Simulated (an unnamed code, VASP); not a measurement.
# Al36Ga12HN47 (H_N) in two plane-wave programs

One calculation is typed for both programs; each brings its own data sets. How far apart do they land? The cell is taken from a series of runs on this material, whose earlier steps may have relaxed, scaled, displaced or heated it; both programs get it as it stands.

Main program and level: unnamed code; plane waves, with VASP 6.6.1 beside it; PBEsol.

## (1) The starting structure

The cell holds 96 atoms: 36 Al, 12 Ga, 47 N and 1 H. Cell: a = 10.087 Å, b = 9.390 Å, c = 10.836 Å, α = 90.0°, β = 90.0°, γ = 90.0°. It derives from Al3GaN4 (Al3GaN4 (Pm)). Nearest the centre at fractional (0.561, 0.500, 0.584): H96 at 1.37 Å, Al30 at 1.70 Å, Al26 at 1.83 Å, Al36 at 1.86 Å, Al28 at 1.95 Å, N93 at 3.07 Å, Al10 at 3.08 Å, N64 at 3.09 Å. The cell carries charge −1.

## (2) the unnamed code: single point, PBEsol

The unnamed code runs on its default PAW (the set named soft_2) files.

With cell and atoms fixed, the geometry can't cause a difference; cores, projectors, grids and the points listed under the comparison can.

Input file input.yaml:

```yaml
crystal:
  checkpoint: "../qm1_M1.relax.run"
  host: checkpoint
total_charge: -1
basis:
  ecutwfc: 420
  xc_grid: 2
hamiltonian:
  xc: pbesol
kpoints:
  mp_grid: { grid: [2, 2, 2], shift: [0.5, 0.5, 0.5] }
magnetization:
  spin_polarized: true
  initial_magnetization: 1
  spin_locking: { lock_magnetization: hard }
scf:
  occupations: { method: fermi_dirac, width: 0.01 }
  max_iter: 80
output:
  forces: true
  eigenvalues: true
  charged_corrections:
    epsilon: [4.99, 4.79, 4.8]
    static_epsilon: [9.98, 8.63, 8.67]
    defect_position: [0.561228, 0.5, 0.583578]
  eigenstates: { localisation: true }
  populations: true
  efg: {}
checkpoint:
  read: "../qm1_M1.relax.run"
  write: "../qm1_M1.point.run"
  compress: false
  write_wavefunctions: false
  write_every: 100000
```

Launch:

```sh
$ dft run input.yaml --threads 8 --pin off --max-ram 14131MiB --backend cpu --events-out ev --progress --plain --runs-dir out
```

Numbers of over 12 decimals in the logs are rounded to 6 here.

Log:

```text
crystal.checkpoint: the structure is that of <dir>, a `relax` run, at its step 16: its result, under pbesol at a charge of -1 e; 96 atoms read, 0 with a starting moment; crystal.structure_sha256 for this input is
Engine: dft, aarch64-unknown-linux-gnu
Pseudopotentials: kind: paw
Pseudopotential: Al, paw, valence charge 3, recommended cutoff 420 eV (normal), Al.paw
Pseudopotential: Ga, paw, valence charge 13, recommended cutoff 420 eV (normal), Ga.paw
Pseudopotential: N, paw, valence charge 5, recommended cutoff 420 eV (normal), N.paw
Pseudopotential: H, paw, valence charge 1, recommended cutoff 420 eV (normal), H.paw
Functional definition: PBEsol
  exchange = pbesol_x
  correlation = pbesol_c
Crystal: 96 atoms, lattice volume = 1026.364 Å³
Basis set: ecut = 420 eV, 20007 PW (Γ), exchange–correlation on 144×128×150 points (8 copies of the dense FFT grid, shifted against one another)
Bands: 347, of which v1, the nominal top of the filled ones, is band 251 counted from 1 (250 counted from 0)
Symmetry: 1 space group operations
Space group: P1 (ITA 1), of the structure as read, at distance tolerance 1.0e-4 Å
Magnetic group: BNS 1.1 (UNI 1), of the structure as read, at distance tolerance 1.0e-4 Å
k-points: 4 of 8 (time reversal used)
Non-local potential: Al, projectors of the file, l = 0: 2, l = 1: 2, l = 2: 1
Non-local potential: Ga, projectors of the file, l = 0: 2, l = 1: 2, l = 2: 3, l = 3: 1
Non-local potential: N, projectors of the file, l = 0: 2, l = 1: 2, l = 2: 1
Non-local potential: H, projectors of the file, l = 0: 2, l = 1: 1
PAW form: soft (Blöchl's): semilocal exchange-correlation on the pseudo side does not see the compensation charge
PAW frozen core: Al, regenerated for the run's functional, and the local potential with it (the file was generated under x = pbe(κ = 0.804, μ = 0.219515), c = pbe(β = 0.066725))
PAW frozen core: Ga, regenerated for the run's functional, and the local potential with it (the file was generated under x = pbe(κ = 0.804, μ = 0.219515), c = pbe(β = 0.066725))
PAW frozen core: N, regenerated for the run's functional, and the local potential with it (the file was generated under x = pbe(κ = 0.804, μ = 0.219515), c = pbe(β = 0.066725))
PAW one-centre angular grid: Al, 110 points (default); XC on 64 Gauss nodes
PAW one-centre angular grid: Ga, 590 points (default); XC on 64 Gauss nodes
PAW one-centre angular grid: N, 110 points (default); XC on 64 Gauss nodes
PAW one-centre angular grid: H, 110 points (default); XC on 64 Gauss nodes
Initial density: read from a saved state, or passed on in memory by an earlier SCF of this step, an earlier step, the calling program or the single point that the run made first
Stability of the state it starts from, as read at its close in the collinear treatment: not read negative (Ritz values of 1 − χ₀K, real part plus size of imaginary part, from 1.1 to 1.3, by its mixing steps under no symmetry); read among states of the locked total moment alone; its run was given moments
Starting moments: Σ|m| = 1 μB on 96 of 96 sites; this step starts from the density that it was given
Initial wavefunctions: pseudopotential atomic-orbital guess — the wavefunctions supplied were not used: k-point sampling differs
Functional: x = pbesol(κ = 0.804, μ = 0.123457), c = pbesol(β = 0.046)
iter 1 solved again at ethr=7.91e-8 eV; its pass at ethr=3.10e-3 eV (dr2=3.96e-4 eV) is discarded
SCF iter   1: F=—  HF=-81708.580782 eV  |F-HF|=—  |Δ(HF+E_count)|=         —  Δρ=1.00e-4 (↑1.00e-4 ↓7.26e-5)  dr2=2.03e-4  dr2_m=1.57e-5  M=1.000 μB ∫|m|=1.073 μB  β_m=0.30  ethr=7.91e-8  ⟨swp⟩=7.0  Hψ=20721  notcnv=0
preconditioner: auto → Resta (q_TF=auto, 2.421 Å⁻¹)  ε∞=4.2  [insulator: Δε(μ)=0.699 eV  Ē_g=14.565 eV  σ=0.010 eV  W_gap=1.00  n_scr=252 (ndim 8)  ℏωp=25.9 eV  f_vac=0.000  D(μ)=0.00/eV (n_scr^D=0)  ε∞_Penn≈4.2]
spin=Collinear: Resta preconditioning applied to the charge; magnetization (m = ρ↑ − ρ↓) channel mixes plain (no charge-response kernel on spin).
SCF iter   2: F=—  HF=-81708.580748 eV  |F-HF|=—  |Δ(HF+E_count)|=   3.40e-5  Δρ=6.98e-5 (↑6.98e-5 ↓5.04e-5)  dr2=8.76e-5  dr2_m=8.60e-6  M=1.000 μB ∫|m|=1.073 μB  β_m=0.59  ethr=4.06e-8  ⟨swp⟩=1.5  Hψ=2780  notcnv=0
SCF iter   3: F=—  HF=-81708.580885 eV  |F-HF|=—  |Δ(HF+E_count)|=   1.37e-4  Δρ=1.41e-5 (↑1.41e-5 ↓9.81e-6)  dr2=4.54e-6  dr2_m=4.38e-7  M=1.000 μB ∫|m|=1.073 μB  β_m=0.60  ethr=1.75e-8  ⟨swp⟩=2.0  Hψ=3924  notcnv=0
SCF iter   4: F=—  HF=-81708.580885 eV  |F-HF|=—  |Δ(HF+E_count)|=   3.50e-7  Δρ=3.74e-6 (↑3.54e-6 ↓3.74e-6)  dr2=4.33e-7  dr2_m=3.15e-8  M=1.000 μB ∫|m|=1.072 μB  β_m=0.77  ethr=9.07e-10  ⟨swp⟩=2.0  Hψ=3924  notcnv=0
[...]
k-point 3 ↓: bands = [... 247 lower, 7.3918, 7.4716, 9.3729, 11.2736, 11.5759, 12.0438, 12.4550, 12.4897, ... 92 higher]
--- Löwdin populations: 96 sites ---
  site symbol       q [e]    m [muB]
     0     Al      1.9201     0.0002
     1     Al      1.9185     0.0005
     2     Al      1.9295     0.0001
     3     Ga     12.2878     0.0002
     4      N      5.9405     0.0008
     5      N      6.0078     0.0001
     6      N      5.8725     0.0010
     7      N      5.9409     0.0003
     8     Al      1.9206     0.0058
     9     Al      1.9203     0.0007
    10     Al      1.9281     0.0012
    11     Ga     12.2857     0.0009
    12      N      5.9377     0.0002
    13      N      6.0099     0.0025
    14      N      5.8743     0.0002
    15      N      5.9421     0.0014
    16     Al      1.9206     0.0008
    17     Al      1.9220     0.0087
    18     Al      1.9293     0.0006
    19     Ga     12.2893     0.0011
    20      N      5.9415     0.0014
    21      N      6.0072     0.0005
    22      N      5.8653     0.0006
    23      N      5.9422     0.0006
[...]
88     Al      1.9290     0.0024
    89     Al      1.9178     0.0059
    90     Al      2.1809     0.2078
    91     Ga     12.2899     0.0022
    92      N      5.9389     0.0273
    93      N      5.9818    -0.0008
    94      N      5.8737     0.0009
    95      N      5.9351     0.0013
  spilling = 0.005619 (of n_electrons = 501.000000)
```

Run time: 2.9 min. Hardware: 8 threads of Arm Neoverse V1, shared host; peak memory 11 GiB.

The column dr2 measures how far the density is from self-consistency, as an energy; F and HF (Harris–Foulkes) agree once it is small.

## (3) VASP: single point, PBEsol

The same cell, functional, mesh and smearing now go to VASP, with its own data sets.

Lines of VASP's logs that name or quote its potential files are left out.

Input file INCAR:

```
SYSTEM = Al36Ga12HN47
PREC = Accurate
ENCUT = 520
EDIFF = 1E-06
NELM = 200
ISMEAR = -1
SIGMA = 0.01
LREAL = Auto
ALGO = Normal
GGA = PS
NELECT = 501
NBANDS = 320
ISPIN = 2
MAGMOM = 0 0 0 0 0 0 0 0 0 0 0 0 0 0 0 0 0 0 0 -0 0 -0 0 0 0 0.01 0 0.02 0 0.01 0 0 0 0 0 0.03 0 0 0 0 0 0 0 0 -0 0 -0 -0 0 0 0 0 0 0 0 0 0 0 -0 0 0 -0 0 0.02 0 0 0 0 0 0 0 0.04 0 0 0 0 0 0.01 0 0 0.02 0 0.03 -0 0.01 0 0.02 0 0 0 0 0.02 0 0 0 0.01
LORBIT = 11
LWAVE = .FALSE.
LCHARG = .FALSE.
ISIF = 2
ISYM = 0
NUPDOWN = 1
LASPH = .TRUE.
GGA_COMPAT = .FALSE.
KPAR = 4
```

Input file POSCAR:

```
Al36Ga12HN47
1.0
   10.0869203595      0.0000000000      0.0002527838
    0.0000000000      9.3901567821      0.0000000000
   -0.0064481587      0.0000000000     10.8360190400
Al Ga N H
36 12 47 1
Direct
    0.2490667017      0.1666398344      0.0819490571
    0.0003304553      0.1666566248      0.4158832521
[... 1 atom line left out ...]
    0.2524604220      0.1675297845      0.5822403068
[... 3 atom lines left out ...]
    0.0035518667      0.4999612542      0.4161563339
[... 1 atom line left out ...]
    0.2558980252      0.5017439578      0.5822997418
[... 1 atom line left out ...]
    0.0062743908      0.3323964212      0.6642088289
[... 3 atom lines left out ...]
    0.2488983677      0.8360287360      0.5822704110
[... 1 atom line left out ...]
    0.0036408100      0.6670123266      0.6636174972
[... 1 atom line left out ...]
    0.5012771231      0.1683168420      0.4171973137
[... 1 atom line left out ...]
    0.7500323839      0.1671695867      0.5819844393
    0.4992930066      0.1666456530      0.9151708771
    0.5014264663      0.0003380373      0.6649646617
[... 1 atom line left out ...]
    0.5014384971      0.4959348938      0.4237831526
[... 1 atom line left out ...]
    0.7544589041      0.4943364454      0.5850301247
    0.5001875692      0.5007444016      0.9143429397
    0.5046363769      0.3535414372      0.6592661888
[... 1 atom line left out ...]
    0.5003144035      0.8301738856      0.4177684782
    0.5000011583      0.6656714237      0.1652985371
    0.7498366441      0.8310801157      0.5820882753
[... 1 atom line left out ...]
    0.4943946824      0.6572764179      0.6681191486
[... 2 atom lines left out ...]
    0.2496680430      0.3331065837      0.3308097585
    0.2514424669      0.3339944370      0.8314625498
    0.2494904852      0.6669037219      0.3312382702
    0.2477148325      0.6682605805      0.8337644025
[... 2 atom lines left out ...]
    0.7481020753      0.3341651813      0.3327144898
    0.7477206726      0.3340698411      0.8287519385
    0.7487268601      0.6647449742      0.3327815373
    0.7471155023      0.6653287110      0.8282757916
[... 2 atom lines left out ...]
    0.3131302180      0.1669538008      0.4182650084
[... 7 atom lines left out ...]
    0.3101482456      0.5000775222      0.4158024199
[... 3 atom lines left out ...]
    0.3119094313      0.5011054169      0.9192141558
    0.3112727045      0.3333227518      0.6621505869
[... 2 atom lines left out ...]
    0.3122519957      0.8334693238      0.4189093910
[... 4 atom lines left out ...]
    0.3045716562      0.6719617768      0.6644349820
[... 2 atom lines left out ...]
    0.8125485383      0.1662348729      0.4180703107
[... 2 atom lines left out ...]
    0.5614647059      0.1703445629      0.5836108010
[... 2 atom lines left out ...]
    0.5546577902      0.3314862668      0.3281698473
[... 1 atom line left out ...]
    0.8161880486      0.4995968041      0.4184267708
[... 1 atom line left out ...]
    0.5537375600      0.3316504690      0.8325008391
    0.8115246995      0.4999922908      0.9177605993
    0.8202163563      0.3270655576      0.6623160078
    0.5549456822      0.6643371533      0.3325291696
[... 1 atom line left out ...]
    0.8116331122      0.8331153871      0.4180361808
[... 1 atom line left out ...]
    0.5532327001      0.6719256443      0.8362763949
    0.5605633788      0.8273505944      0.5843318389
[... 1 atom line left out ...]
    0.8159758579      0.6675450400      0.6598369222
    0.6295228309      0.5008818807      0.6923694774
```

Input file KPOINTS:

```
Points of the shifted mesh
8
Reciprocal
 0.2500000000  0.2500000000  0.2500000000 1
 0.2500000000  0.2500000000  0.7500000000 1
 0.2500000000  0.7500000000  0.2500000000 1
 0.2500000000  0.7500000000  0.7500000000 1
 0.7500000000  0.2500000000  0.2500000000 1
 0.7500000000  0.2500000000  0.7500000000 1
 0.7500000000  0.7500000000  0.2500000000 1
 0.7500000000  0.7500000000  0.7500000000 1
```

PAW data sets: Al, Ga_d, N and H (PBE family, release 64).

Launch:

```sh
$ mpirun -np 8 vasp_std
```

Log:

```text
[banner, memory and clock lines left out]
running    8 mpi-ranks, on    1 nodes
[...]
|                                                                             |
|           W    W    AA    RRRRR   N    N  II  N    N   GGGG   !!!           |
|           W    W   A  A   R    R  NN   N  II  NN   N  G    G  !!!           |
|           W    W  A    A  R    R  N N  N  II  N N  N  G       !!!           |
|           W WW W  AAAAAA  RRRRR   N  N N  II  N  N N  G  GGG   !            |
|           WW  WW  A    A  R   R   N   NN  II  N   NN  G    G                |
|           W    W  A    A  R    R  N    N  II  N    N   GGGG   !!!           |
|                                                                             |
|     For optimal performance we recommend to set                             |
|       NCORE = 2 up to number-of-cores-per-socket                            |
|     NCORE specifies how many cores store one orbital (NPAR=cpu/NCORE).      |
|     This setting can greatly improve the performance of VASP for DFT.       |
[...]
DAV:   5    -0.802483050607E+03   -0.11044E+02   -0.10963E+02 15416   0.233E+01BRMIX: very serious problems
 the old and the new charge density differ
 old charge density:   500.00000 new  501.00000
BRMIX: very serious problems
 the old and the new charge density differ
 old charge density:   500.00000 new  501.00000
BRMIX: very serious problems
 the old and the new charge density differ
 old charge density:   500.00000 new  501.00000
BRMIX: very serious problems
 the old and the new charge density differ
 old charge density:   500.00000 new  501.00000
    0.551E+01
DAV:   6    -0.699926878379E+03    0.10256E+03   -0.37032E+02 18432   0.592E+01    0.188E+01
DAV:   7    -0.701362840905E+03   -0.14360E+01   -0.39963E+01 12120   0.128E+01    0.132E+01
DAV:   8    -0.700699687530E+03    0.66315E+00   -0.54355E+00 16120   0.107E+01    0.280E+00
DAV:   9    -0.700494221140E+03    0.20547E+00   -0.11996E+00 17648   0.714E+00    0.112E+00
[...]
DAV:  16    -0.700511101418E+03   -0.68682E-05   -0.82482E-05 17056   0.360E-02    0.806E-03
DAV:  17    -0.700511105024E+03   -0.36062E-05   -0.39279E-05 11776   0.219E-02    0.473E-03
DAV:  18    -0.700511105103E+03   -0.79250E-07   -0.34718E-06  8088   0.182E-02
   1 F= -.70051111E+03 E0= -.70051111E+03  d E =-.544203E-11  mag=     1.0000
```

Hardware: 8 MPI ranks of Intel Xeon 6975P-C (Granite Rapids), shared host.

From OUTCAR (step 3):

```text
  FREE ENERGIE OF THE ION-ELECTRON SYSTEM (eV)
  ---------------------------------------------------
  free  energy   TOTEN  =      -700.5111051033 eV

  energy  without entropy=     -700.5111051033  energy(sigma->0) =     -700.51110510

 magnetization (x)
# of ion       s       p       d       tot
------------------------------------------
    1        0.000   0.000   0.000   0.000
    2        0.000   0.000   0.000   0.000
    3        0.000   0.000   0.000   0.000
    4        0.001   0.002   0.000   0.003
    5        0.000   0.000   0.000   0.000
    6        0.000   0.000   0.000   0.000
    7        0.000   0.000   0.000   0.000
    8        0.002   0.002   0.000   0.004
    9       -0.000   0.000   0.000  -0.000
   10       -0.000   0.000   0.000   0.000
   11        0.000   0.000   0.000   0.000
   12        0.001   0.001   0.000   0.002
   13        0.000   0.000   0.000   0.000
[...]
--------------------------------------------------
tot          0.102   0.245   0.003   0.349
```

The run ends at a pressure of 1.83 GPa, with forces up to 0.025 eV/Å.

## (4) Differences

Known differences besides the potentials themselves: VASP starts from the moments at which the unnamed code ended; the cutoff is 420 eV in the unnamed code and 520 eV in VASP (PREC = Accurate, projectors in real space); the unnamed code makes its cores anew for this functional, VASP keeps those of its PBE data sets; site moments are counted in spheres of each program's own size. Total energies have different zeros and are not compared.

The two programs side by side:

| quantity | unnamed code | VASP | difference |
| --- | --- | --- | --- |
| total moment, fixed by the input (μB) | 1.00 | 1.00 | 0.00 |
| moment on Al36 (μB) | 0.03 | 0.06 | -0.03 |
| moment on Al28 (μB) | 0.02 | 0.05 | -0.04 |

The largest component of a force difference here is 12 meV/Å. The cell carries a charge of -1 e against a uniform background, so its pressure also hangs on how the neutralising background is counted, and in a defect's cell a gap may be the spacing between its levels.

## (5) Results

* difference in moment on Al28 (single point, PBEsol): -0.035 μB

What this shows: The difference in moment on Al28 is -0.035 μB (single point, PBEsol). How closely two codes agree says nothing of how well the functional describes the real material.

[Lines on the potential files, build, host, timing and source positions are cut from VASP's logs without a mark.]

[Logs are printed without paths, hosts, clocks, repeated set-up lines and the standing remarks that a program may print on its own settings, such as how far it seeks lower states.]

[Hosts, paths, dates, database ids (printed as entryN), source tags and the programs' standing remarks are cut or masked in the printed files.]

[VASP runs that did not converge can be left out without a line of their own.]
